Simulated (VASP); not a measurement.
# Li2Se (Fm-3m) in VASP: further runs

The runs below take Li2Se through single point, with LDA.

Program: VASP 6.6.1. These are calculated values, not measurements. Logs are shortened: lines on timing, memory, paths and dates and some standing lists are left out, and cuts for length are marked.

## (1) The crystal as given

The structure is cubic, space group Fm-3m (No. 225). Conventional cell: a = 6.005 Å, b = 6.005 Å, c = 6.005 Å, α = 90.00°, β = 90.00°, γ = 90.00°. Around Li (site symmetry -43m) lie 4 Se at 2.60 Å. Se (site symmetry m-3m) is surrounded by 8 Li at 2.60 Å.

## (2) Single point, LDA

File INCAR:

```
SYSTEM = Li2Se
ALGO     = Normal         ! electronic algorithm
EDIFF    = 1E-7           ! SCF threshold, eV
ENCUT    = 520            ! plane-wave cutoff, eV
GGA      = CA             ! functional
ISIF     = 2              ! what is computed and relaxed
ISMEAR   = 0              ! smearing method
LASPH    = .True.         ! aspherical terms in the spheres
LCHARG   = .False.        ! write CHGCAR
LREAL    = .False.        ! projectors in reciprocal space
LWAVE    = .False.        ! write WAVECAR
NBANDS   = 13             ! bands
NELM     = 60             ! most SCF steps
PREC     = Accurate       ! precision mode
SIGMA    = 0.1            ! smearing width, eV
```

File KPOINTS:

```
k-points
0
Gamma
  6 6 6
  0 0 0
```

File POSCAR:

```
Li2Se
1.0
    0.0000000000      3.0025000000      3.0025000000
    3.0025000000      0.0000000000      3.0025000000
    3.0025000000      3.0025000000      0.0000000000
Li Se
2 1
Direct
    0.2500000000      0.2500000000      0.2500000000
    0.7500000000      0.7500000000      0.7500000000
    0.0000000000      0.0000000000      0.0000000000
```

Potentials or basis: VASP PAW LDA potentials, release 64 (Li_sv, Se).

The run is started by

```sh
$ cat potpaw_LDA.64/Li_sv/POTCAR potpaw_LDA.64/Se/POTCAR > POTCAR
$ mpirun -np 1 vasp_std > vasp.out
```

OUTCAR:

```text
SYSTEM = Li2Se
   EDIFF = 1E-7
   ENCUT = 520
   GGA = CA
   ISIF = 2
   ISMEAR = 0
   LASPH = .True.
   LREAL = .False.
   NELM = 60
   PREC = Accurate

 ion  position               nearest neighbor table
   1  0.250  0.250  0.250-   3 2.60   3 2.60   3 2.60   3 2.60
   2  0.750  0.750  0.750-   3 2.60   3 2.60   3 2.60   3 2.60
   3  0.000  0.000  0.000-   1 2.60   2 2.60   2 2.60   2 2.60   2 2.60   1 2.60   1 2.60   1 2.60

  LATTYP: Found a face centered cubic cell.
 ALAT       =     6.0050000000

  Lattice vectors:

 A1 = (   0.0000000000,   3.0025000000,   3.0025000000)
 A2 = (   3.0025000000,   0.0000000000,   3.0025000000)
 A3 = (   3.0025000000,   3.0025000000,   0.0000000000)

Analysis of symmetry for initial positions (statically):
=====================================================================
 Subroutine PRICEL returns:
 Original cell was already a primitive cell.

 Routine SETGRP: Setting up the symmetry group for a
 face centered cubic supercell.

 Subroutine GETGRP returns: Found 48 space group operations
 (whereof 48 operations were pure point group operations)
 out of a pool of 48 trial point group operations.

The static configuration has the point symmetry O_h .

Analysis of symmetry for dynamics (positions and initial velocities):
=====================================================================
 Subroutine PRICEL returns:
 Original cell was already a primitive cell.

 Routine SETGRP: Setting up the symmetry group for a
 face centered cubic supercell.

 Subroutine GETGRP returns: Found 48 space group operations
 (whereof 48 operations were pure point group operations)
 out of a pool of 48 trial point group operations.

The dynamic configuration has the point symmetry O_h .

 Subroutine INISYM returns: Found 48 space group operations
 (whereof 48 operations are pure point group operations),
 and found     1 'primitive' translations

----------------------------------------------------------------------------------------

                                     Primitive cell

  volume of cell :      54.1351

  direct lattice vectors                    reciprocal lattice vectors
     0.000000000  3.002500000  3.002500000    -0.166527893  0.166527893  0.166527893
     3.002500000  0.000000000  3.002500000     0.166527893 -0.166527893  0.166527893
     3.002500000  3.002500000  0.000000000     0.166527893  0.166527893 -0.166527893

  length of vectors
     4.246176221  4.246176221  4.246176221     0.288434772  0.288434772  0.288434772

  position of ions in fractional coordinates (direct lattice)
     0.250000000  0.250000000  0.250000000
     0.750000000  0.750000000  0.750000000
     0.000000000  0.000000000  0.000000000

  ion indices of the primitive-cell ions
   primitive index   ion index
                 1           1
                 2           2
                 3           3

----------------------------------------------------------------------------------------

 KPOINTS: k-points

Automatic generation of k-mesh.
 Grid dimensions read from file:
 generate k-points for:    6    6    6

 Generating k-lattice:

  Cartesian coordinates                     Fractional coordinates (reciprocal lattice)
    -0.027754649  0.027754649  0.027754649     0.166666667  0.000000000  0.000000000
     0.027754649 -0.027754649  0.027754649     0.000000000  0.166666667  0.000000000
     0.027754649  0.027754649 -0.027754649     0.000000000  0.000000000  0.166666667

  Length of vectors
     0.048072462  0.048072462  0.048072462

  Shift w.r.t. Gamma in fractional coordinates (k-lattice)
     0.000000000  0.000000000  0.000000000

 Subroutine IBZKPT returns following result:
 ===========================================

 Found     16 irreducible k-points:

 Following reciprocal coordinates:
            Coordinates               Weight
  0.000000  0.000000  0.000000      1.000000
  0.166667  0.000000  0.000000      8.000000
  0.333333  0.000000  0.000000      8.000000
  0.500000  0.000000  0.000000      4.000000
  0.166667  0.166667  0.000000      6.000000
  0.333333  0.166667  0.000000     24.000000
[... 8 lines left out ...]
 -0.333333  0.333333  0.166667     24.000000
 -0.333333  0.500000  0.166667     12.000000
   k-points           NKPTS =     16   k-points in BZ     NKDIM =     16   number of bands    NBANDS=     13
   number of dos      NEDOS =    301   number of ions     NIONS =      3
   total plane-waves  NPLWV =  32768
   dimension x,y,z NGX =    32 NGY =   32 NGZ =   32
   dimension x,y,z NGXF=    64 NGYF=   64 NGZF=   64
   ions per type =               2   1
   NGX,Y,Z   is equivalent  to a cutoff of  12.53, 12.53, 12.53 a.u.
   NGXF,Y,Z  is equivalent  to a cutoff of  25.06, 25.06, 25.06 a.u.
 SYSTEM =  Li2Se
   PREC   = accura    normal or accurate (medium, high low for compatibility)
   ISTART =      0    job   : 0-new  1-cont  2-samecut
   ICHARG =      2    charge: 1-file 2-atom 10-const
   ISPIN  =      1    spin polarized calculation?
   LNONCOLLINEAR =      F non collinear calculations
   LSORBIT =      F    spin-orbit coupling
   LASPH  =      T    aspherical Exc in radial PAW
   ENCUT  =  520.0 eV  38.22 Ry    6.18 a.u.   7.90  7.90  7.90*2*pi/ulx,y,z
   NELM   =     60;   NELMIN=  2; NELMDL= -5     # of ELM steps
   EDIFF  = 0.1E-06   stopping-criterion for ELM
   LREAL  =      F    real-space projection
   EDIFFG = 0.1E-05   stopping-criterion for IOM
   NSW    =      0    number of steps for IOM
   IBRION =     -1    ionic relax: 0-MD 1-quasi-New 2-CG
   NFREE  =      0    steps in history (QN), initial steepest desc. (CG)
   ISIF   =      2    stress and relaxation
   ISYM   =      2    0-nonsym 1-usesym 2-fastsym
   POTIM  = 0.5000    time-step for ionic-motion
   TEBEG  =    0.0;   TEEND  =   0.0 temperature during run
   PSTRESS=    0.0 pullay stress
   NELECT =      12.0000    total number of electrons
   NUPDOWN=      -1.0000    fix difference up-down
   EMIN   =  10.00;   EMAX   =-10.00  energy-range for DOS
   EFERMI =   0.00;   METHOD = LEGACY
   ISMEAR =     0;   SIGMA  =   0.10  broadening in eV -4-tet -1-fermi 0-gaus
   EFERMI_NEDOS =   21; number of points for ismear=-14 and -15
   IALGO  =     38    algorithm
   IMIX   =      4    mixing-type and parameters
     AMIX     =   0.40;   BMIX     =  1.00
     AMIX_MAG =   1.60;   BMIX_MAG =  1.00
  volume/ion in A,a.u.               =      18.05       121.77
  Fermi-wavevector in a.u.,A,eV,Ry     =   0.990776  1.872296 13.355989  0.981637
  Thomas-Fermi vector in A             =   2.122471
   LORBIT       =      0    0 simple, 1 ext, 2 COOP (PROOUT), +10 PAW based schemes
   GGA     = CA    functional components
   LHFCALC =     F    Hartree Fock is set to
   AEXX    =    0.0000 exact exchange contribution
   IVDW    =     0    specifies the selected vdW correction
   LEPSILON=     F    determine dielectric tensor
   LRPA    =     F    only Hartree local field effects (RPA)
 non-spin polarized calculation
 Gauss-broadening in eV      SIGMA  =   0.10
  energy-cutoff  :      520.00
  volume of cell :       54.14
 maximum number of plane-waves:      1470
   NGX = 15   NGY = 15   NGZ = 15

 number of electron      12.0000013 magnetization

 Free energy of the ion-electron system (eV)
  ---------------------------------------------------
  ext. energy  EPLUGINS =         0.00000000
  ---------------------------------------------------
  free energy    TOTEN  =       -12.14721921 eV

  energy without entropy =      -12.14721921  energy(sigma->0) =      -12.14721921

 E-fermi :   1.5280     XC(G=0):  -8.5376

 val. band max:        0.9749705467   @ k =   0.0000   0.0000   0.0000
 cond. band min:       3.7811897203   @ k =   0.5000   0.5000   0.0000
 fundamental gap:      2.8062191736
 Fermi energy:         1.5280382536

 k-point     1 :       0.0000    0.0000    0.0000
  band No.  band energies     occupation
      1     -42.7577      2.00000
      2     -42.7305      2.00000
      3     -10.4426      2.00000
      4       0.9750      2.00000
      5       0.9750      2.00000
      6       0.9750      2.00000
      7       4.1866      0.00000
      8       6.4435      0.00000
      9       6.4435      0.00000
     10       6.4435      0.00000
     11      11.5348      0.00000
     12      11.5348      0.00000
     13      11.6749      0.00000

 k-point     2 :       0.1667    0.0000    0.0000
  band No.  band energies     occupation
      1     -42.7557      2.00000
      2     -42.7321      2.00000
      3     -10.3605      2.00000
      4      -0.0679      2.00000
      5       0.8175      2.00000
      6       0.8175      2.00000
      7       4.9227      0.00000
      8       6.8070      0.00000
      9       6.8070      0.00000
     10       7.0896      0.00000
     11       9.9789      0.00000
     12       9.9789      0.00000
     13      11.8892      0.00000

 k-point     3 :       0.3333    0.0000    0.0000
  band No.  band energies     occupation
      1     -42.7505      2.00000
      2     -42.7369      2.00000
      3     -10.1825      2.00000
      4      -1.4220      2.00000
      5       0.5521      2.00000
      6       0.5521      2.00000
      7       5.6606      0.00000
      8       6.9573      0.00000
      9       6.9573      0.00000
     10       8.2690      0.00000
     11      10.4255      0.00000
     12      10.4255      0.00000
     13      12.6023      0.00000
[... 177 lines left out ...]
 k-point    15 :      -0.3333    0.3333    0.1667
  band No.  band energies     occupation
      1     -42.7435      2.00000
      2     -42.7435      2.00000
      3     -10.0003      2.00000
      4      -1.4488      2.00000
      5      -0.6597      2.00000
      6      -0.2527      2.00000
      7       6.1055      0.00000
      8       6.8290      0.00000
      9       9.1164      0.00000
     10       9.5623      0.00000
     11       9.6884      0.00000
     12      11.6157      0.00000
     13      13.4218      0.00000

 k-point    16 :      -0.3333    0.5000    0.1667
  band No.  band energies     occupation
      1     -42.7458      2.00000
      2     -42.7412      2.00000
      3      -9.9727      2.00000
      4      -1.1321      2.00000
      5      -0.7484      2.00000
      6      -0.7287      2.00000
      7       5.0767      0.00000
      8       7.9492      0.00000
      9       8.3471      0.00000
     10      10.1283      0.00000
     11      11.4325      0.00000
     12      12.2989      0.00000
     13      12.7787      0.00000

------------------------ aborting loop because EDIFF is reached ----------------------------------------

  FORCE on cell =-STRESS in cart. coord.  units (eV):
  Direction    XX          YY          ZZ          XY          YZ          ZX
  --------------------------------------------------------------------------------------
  -------------------------------------------------------------------------------------
  Total       -0.8727673     -0.8727673     -0.8727673      0.0000000      0.0000000     -0.0000000
  in kB      -25.8303334    -25.8303334    -25.8303334      0.0000000      0.0000000     -0.0000000
  external PRESSURE =     -25.8303334 kB  Pullay stress =       0.0000000 kB

 VOLUME and BASIS-vectors are now :
 -----------------------------------------------------------------------------
  energy-cutoff  :      520.00
  volume of cell :       54.14
      direct lattice vectors                 reciprocal lattice vectors
     0.000000000  3.002500000  3.002500000    -0.166527893  0.166527893  0.166527893
     3.002500000  0.000000000  3.002500000     0.166527893 -0.166527893  0.166527893
     3.002500000  3.002500000  0.000000000     0.166527893  0.166527893 -0.166527893

 POSITION                                       TOTAL-FORCE (eV/Angst)
 -----------------------------------------------------------------------------------
      1.50125      1.50125      1.50125        -0.000000      0.000000      0.000000
      4.50375      4.50375      4.50375        -0.000000     -0.000000     -0.000000
      0.00000      0.00000      0.00000         0.000000     -0.000000      0.000000
 -----------------------------------------------------------------------------------
    total drift:                                0.000000     -0.000000      0.000000

  FREE ENERGIE OF THE ION-ELECTRON SYSTEM (eV)
  ---------------------------------------------------
  free  energy   TOTEN  =       -12.1472192077 eV

  energy  without entropy=      -12.1472192077  energy(sigma->0) =      -12.14721921
```

Run time: 4 s. Hardware: 1 thread of Intel Xeon 6975P-C (Granite Rapids), shared host; peak memory 0.15 GiB.

Results:

```
Free energy            : -12.1472 eV
Band gap on the k mesh : 2.81 eV, indirect (least direct gap 3.21 eV)
```

Caveat: the cutoff is under 1.25 times the usual one of these potentials, so pressure, stress and relaxed cells hold a basis-set (Pulay) error. A hybrid or GW would open this gap; LDA tends to underestimate it.

## (3) Single point, LDA (cell and atoms relaxed tightly for phonons)

File INCAR:

```
  PREC = Accurate
  ENCUT = 520
  EDIFF = 1E-6
  ISMEAR = 0
  SIGMA = 0.01
  LREAL = False
  LASPH = True
  NELM = 80
  ALGO = Normal
  ISIF = 2
  LWAVE = False
  LCHARG = False
  GGA = CA
  NBANDS = 13
```

File KPOINTS:

```
regular mesh
0
Gamma
  8 8 8
```

File POSCAR:

```
Li2Se
1.0
    0.0000000000      2.9244602819      2.9244602819
    2.9244602819      0.0000000000      2.9244602819
    2.9244602819      2.9244602819      0.0000000000
Li Se
2 1
Direct
    0.2500000000      0.2500000000      0.2500000000
    0.7500000000      0.7500000000      0.7500000000
    0.0000000000      0.0000000000      0.0000000000
```

Potentials or basis: VASP PAW LDA potentials, release 64 (Li_sv, Se).

The run is started by

```sh
$ cat potpaw_LDA.64/Li_sv/POTCAR potpaw_LDA.64/Se/POTCAR > POTCAR
$ mpirun -np 1 vasp_std > vasp.out
```

Wall time 5.8 s (1 thread of Intel Xeon 6975P-C (Granite Rapids), shared host); peak memory 0.15 GiB.

It converged, with:

* Free energy: -12.1806 eV
* Band gap on the k mesh: 2.74 eV, indirect (least direct gap 3.56 eV)

Levels at points of the mesh, in eV from the valence-band top:
| k point | band 4 | band 5 | band 6 | band 7 | band 8 | band 9 |
| --- | --- | --- | --- | --- | --- | --- |
| (0.00, 0.00, 0.00) | 0.00 | 0.00 | 0.00 | 3.56 | 5.50 | 5.50 |
| (0.50, 0.00, 0.00) | -3.21 | -0.60 | -0.60 | 5.31 | 5.85 | 5.85 |
| (0.50, 0.50, 0.00) | -2.47 | -1.64 | -1.64 | 2.74 | 6.32 | 10.64 |

Caveat: the cutoff is under 1.25 times the usual one of these potentials, so pressure, stress and relaxed cells hold a basis-set (Pulay) error. A k mesh can miss the band edges.
